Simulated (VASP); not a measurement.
# Ta2O5 (P1) in VASP: single point with r2SCAN

Aim: the single point of Ta2O5 with r2SCAN.

All numbers are computed with VASP 6.6.1; they aren't measurements. Logs are shortened: lines on timing, memory, paths and dates and some standing lists are left out, and cuts for length are marked.

## Step 1: The cell of the first run

The typed cell holds 7 atoms: a = 3.811 Å, b = 3.966 Å, c = 5.829 Å, α = 109.80°, β = 109.72°, γ = 80.19°.

## Step 2: Single point, r2SCAN (atoms moved at random and the cell strained at random)

Input file POSCAR:

```
Ta2O5
1.0
    2.9232382342     -2.4448684333      0.0311378100
    3.0246440395      2.5641073933      0.0513526610
   -2.6485641665     -0.0341811568      5.1929618828
Ta O
2 5
Direct
    0.1059502645      0.1692418941      0.2759247152
    0.8285350577      0.7162089944      0.8126742327
    0.7619526789      0.2837642058      0.6455812652
    0.2367854075     -0.0074871565      0.9238021975
    0.3552995601      0.7983829033      0.4936906711
    0.9315950215      0.6379048219      0.0549419168
    0.6708810098      0.5109853370      0.2933850014
```

Input file INCAR.step1:

```
PREC = Accurate ; ENCUT = 770
ISMEAR = 0 ; SIGMA = 0.05
LREAL = False ; LASPH = True
NELM = 120 ; NBANDS = 37
GGA = PE ; ALGO = Normal
EDIFF = 1E-5 ; LWAVE = True
LCHARG = False ; GGA_COMPAT = False
```

Input file INCAR.step2:

```
PREC = Accurate ; ENCUT = 770
EDIFF = 1E-6 ; ISMEAR = 0
SIGMA = 0.05 ; LREAL = False
LASPH = True ; NELM = 120
ALGO = Normal ; ISIF = 2
LWAVE = False ; LCHARG = False
METAGGA = R2SCAN ; LMIXTAU = True
NBANDS = 37 ; ISTART = 1
GGA_COMPAT = False
```

Input file KPOINTS:

```
Automatic mesh
0
Gamma
  6 6 6
```

Potentials or basis: VASP PAW PBE potentials, release 64 (Ta_sv_GW, O).

Command:

```
$ cat potpaw_PBE.64/Ta_sv_GW/POTCAR potpaw_PBE.64/O/POTCAR > POTCAR
$ cp INCAR.step1 INCAR
$ mpirun -np 1 vasp_std > vasp.out
$ cp INCAR.step2 INCAR
$ mpirun -np 1 vasp_std > vasp.out
```

OUTCAR:

```text
PREC = Accurate
   ENCUT = 770
   EDIFF = 1E-6
   ISMEAR = 0
   LREAL = False
   LASPH = True
   NELM = 120
   ISIF = 2
   METAGGA = R2SCAN
   ISTART = 1

 ion  position               nearest neighbor table
   1  0.106  0.169  0.276-   7 1.96   4 2.13   6 2.14   5 2.16   6 2.49   5 2.57   2 2.66
   2  0.829  0.716  0.813-   6 1.46   3 1.67   4 1.86   5 2.18   4 2.52   1 2.66
   3  0.762  0.284  0.646-   2 1.67
   4  0.237  0.993  0.924-   2 1.86   1 2.13   2 2.52
   5  0.355  0.798  0.494-   7 1.92   1 2.16   2 2.18   1 2.57
   6  0.932  0.638  0.055-   2 1.46   1 2.14   1 2.49
   7  0.671  0.511  0.293-   5 1.92   1 1.96

  LATTYP: Found a triclinic cell.
 ALAT       =     3.9655712559
 B/A-ratio  =     1.2633849328
 C/A-ratio  =     1.4700244148
 COS(alpha) =     0.0114640029
 COS(beta)  =     0.3387919184
 COS(gamma) =     0.6619446712

  Lattice vectors:

 A1 = (  -3.0246440395,  -2.5641073933,  -0.0513526610)
 A2 = (  -0.1014058053,  -5.0089758266,  -0.0202148510)
 A3 = (  -2.6485641665,  -0.0341811568,   5.1929618828)

Analysis of symmetry for initial positions (statically):
=====================================================================
 Subroutine PRICEL returns:
 Original cell was already a primitive cell.

 Routine SETGRP: Setting up the symmetry group for a
 triclinic supercell.

 Subroutine GETGRP returns: Found  1 space group operations
 (whereof  1 operations were pure point group operations)
 out of a pool of  2 trial point group operations.

The static configuration has the point symmetry C_1 .

Analysis of symmetry for dynamics (positions and initial velocities):
=====================================================================
 Subroutine PRICEL returns:
 Original cell was already a primitive cell.

 Routine SETGRP: Setting up the symmetry group for a
 triclinic supercell.

 Subroutine GETGRP returns: Found  1 space group operations
 (whereof  1 operations were pure point group operations)
 out of a pool of  2 trial point group operations.

The dynamic configuration has the point symmetry C_1 .

 Subroutine INISYM returns: Found  1 space group operations
 (whereof  1 operations are pure point group operations),
[... 105 lines left out ...]
   NELM   =    120;   NELMIN=  2; NELMDL=  0     # of ELM steps
   EDIFF  = 0.1E-05   stopping-criterion for ELM
   LREAL  =      F    real-space projection
   EDIFFG = 0.1E-04   stopping-criterion for IOM
   NSW    =      0    number of steps for IOM
   IBRION =     -1    ionic relax: 0-MD 1-quasi-New 2-CG
   NFREE  =      0    steps in history (QN), initial steepest desc. (CG)
   ISIF   =      2    stress and relaxation
   ISYM   =      2    0-nonsym 1-usesym 2-fastsym
   POTIM  = 0.5000    time-step for ionic-motion
   TEBEG  =    0.0;   TEEND  =   0.0 temperature during run
   PSTRESS=    0.0 pullay stress
   NELECT =      56.0000    total number of electrons
   NUPDOWN=      -1.0000    fix difference up-down
   EMIN   =  10.00;   EMAX   =-10.00  energy-range for DOS
   EFERMI =   0.00;   METHOD = LEGACY
   ISMEAR =     0;   SIGMA  =   0.05  broadening in eV -4-tet -1-fermi 0-gaus
   EFERMI_NEDOS =   21; number of points for ismear=-14 and -15
   IALGO  =     38    algorithm
   IMIX   =      4    mixing-type and parameters
     AMIX     =   0.40;   BMIX     =  1.00
     AMIX_MAG =   1.60;   BMIX_MAG =  1.00
  volume/ion in A,a.u.               =      11.12        75.07
  Fermi-wavevector in a.u.,A,eV,Ry     =   1.466715  2.771689 29.269568  2.151253
  Thomas-Fermi vector in A             =   2.582419
   LORBIT       =      0    0 simple, 1 ext, 2 COOP (PROOUT), +10 PAW based schemes
   METAGGA = R2SCAN    functional components
   LHFCALC =     F    Hartree Fock is set to
   AEXX    =    0.0000 exact exchange contribution
   IVDW    =     0    specifies the selected vdW correction
   LEPSILON=     F    determine dielectric tensor
   LRPA    =     F    only Hartree local field effects (RPA)
 non-spin polarized calculation
 Gauss-broadening in eV      SIGMA  =   0.05
  energy-cutoff  :      770.00
  volume of cell :       77.87
 maximum number of plane-waves:      3798
 NGX is ok and might be reduce to    36
   NGX = 17   NGY = 17   NGZ = 27

 number of electron      56.0000000 magnetization

 Free energy of the ion-electron system (eV)
  ---------------------------------------------------
  ext. energy  EPLUGINS =         0.00000000
  ---------------------------------------------------
  free energy    TOTEN  =      -137.77673700 eV

  energy without entropy =     -137.77505369  energy(sigma->0) =     -137.77589534

 E-fermi :   6.8992     XC(G=0): -12.3539

 val. band max:        6.8804405568   @ k =   0.5000   0.0000   0.5000
 cond. band min:       6.9136633834   @ k =  -0.3333   0.1667   0.5000
 fundamental gap:      0.0332228265
 Fermi energy:         6.8991654280

 k-point     1 :       0.0000    0.0000    0.0000
  band No.  band energies     occupation
      1     -65.3611      2.00000
      2     -63.2803      2.00000
      3     -32.0019      2.00000
      4     -31.0957      2.00000
      5     -30.9558      2.00000
      6     -30.7615      2.00000
[... 949 lines left out ...]
     36      12.4072      0.00000
     37      13.9422      0.00000

 [... further k-points ...]

------------------------ aborting loop because EDIFF is reached ----------------------------------------

  FORCE on cell =-STRESS in cart. coord.  units (eV):
  Direction    XX          YY          ZZ          XY          YZ          ZX
  --------------------------------------------------------------------------------------
  -------------------------------------------------------------------------------------
  Total       17.1262855      1.0289440     54.5193803      6.1099584     -5.3083913     -8.4146955
  in kB      352.3695203     21.1702935   1121.7241380    125.7110359   -109.2189718   -173.1304914
  external PRESSURE =     498.4213173 kB  Pullay stress =       0.0000000 kB

 VOLUME and BASIS-vectors are now :
 -----------------------------------------------------------------------------
  energy-cutoff  :      770.00
  volume of cell :       77.87
      direct lattice vectors                 reciprocal lattice vectors
     2.923238234 -2.444868433  0.031137810     0.171014591 -0.203450371  0.085883347
     3.024644040  2.564107393  0.051352661     0.163026720  0.196000393  0.084438565
    -2.648564166 -0.034181157  5.192961883    -0.002637584 -0.000718307  0.191218356

 POSITION                                       TOTAL-FORCE (eV/Angst)
 -----------------------------------------------------------------------------------
      0.09081      0.16549      1.44486         3.808596      0.159834      5.655720
      2.43586     -0.21700      4.28276        14.130349     17.807300    -30.666208
      1.37579     -1.15734      3.39078        -4.947756     -5.373509     -5.021689
      1.24743      1.93442      4.85561         2.093219     -1.772874      3.301311
      2.14588      1.16160      2.61578        -1.505671      4.718050      0.078366
      4.50719     -0.64385      0.34708       -11.979326     -9.179655     29.603167
      2.72964     -0.34002      1.57067        -1.599411     -6.359146     -2.950667
 -----------------------------------------------------------------------------------
    total drift:                                0.000488     -0.000594     -0.000438

  FREE ENERGIE OF THE ION-ELECTRON SYSTEM (eV)
  ---------------------------------------------------
  free  energy   TOTEN  =      -137.7767370021 eV

  energy  without entropy=     -137.7750536858  energy(sigma->0) =     -137.77589534
```

OSZICAR.step1:

```text
N       E                     dE             d eps       ncg     rms          rms(c)
DAV:   1     0.590441978873E+03    0.59044E+03   -0.42743E+04  8288   0.206E+03
DAV:   2    -0.337806739926E+02   -0.62422E+03   -0.60834E+03 10680   0.455E+02
DAV:   3    -0.769058215362E+02   -0.43125E+02   -0.42913E+02 10470   0.120E+02
[... 20 lines left out ...]
DAV:  24    -0.577832493931E+02    0.48065E-03   -0.55423E-04 10008   0.940E-02    0.112E+01
DAV:  25    -0.577830373536E+02    0.21204E-03   -0.16201E-04 10256   0.814E-02    0.760E+00
DAV:  26    -0.577828214515E+02    0.21590E-03   -0.44319E-04  9565   0.106E-01    0.376E+00
DAV:  27    -0.577827834789E+02    0.37973E-04   -0.12011E-04 10288   0.687E-02    0.105E+00
DAV:  28    -0.577827820212E+02    0.14577E-05   -0.98922E-06  5149   0.228E-02
   1 F= -.57782782E+02 E0= -.57781391E+02  d E =-.278187E-02
```

Wall time 44 min (1 thread of Intel Xeon Platinum 8259CL at 2.50GHz (Skylake/Cascade Lake), shared host); peak memory 0.61 GiB.

What came out:

* Free energy: -137.7767 eV
* Pressure: 49.8 GPa
* Largest force: 38.173 eV/Å
* Band gap on the k mesh: zero (bands 28 and 29 overlap by 0.12 eV)

Forces on the atoms (eV/Å):
```
Ta    3.809   0.160   5.656
Ta   14.130  17.807 -30.666
O    -4.948  -5.374  -5.022
O     2.093  -1.773   3.301
O    -1.506   4.718   0.078
O   -11.979  -9.180  29.603
O    -1.599  -6.359  -2.951
```

Caveat: the cell differs from its parent crystal (atoms moved at random and the cell strained at random); atoms lie so close that the PAW spheres overlap strongly, which falsifies energies and pressures; the stress differs along the axes, from 2 to 112 GPa; the PAW data sets were made with another functional, which shifts forces and pressure a little; spin-orbit coupling is left out, which moves the levels of the heavy elements.

The gap in the log of VASP goes by the Fermi energy; the results here count the filled bands.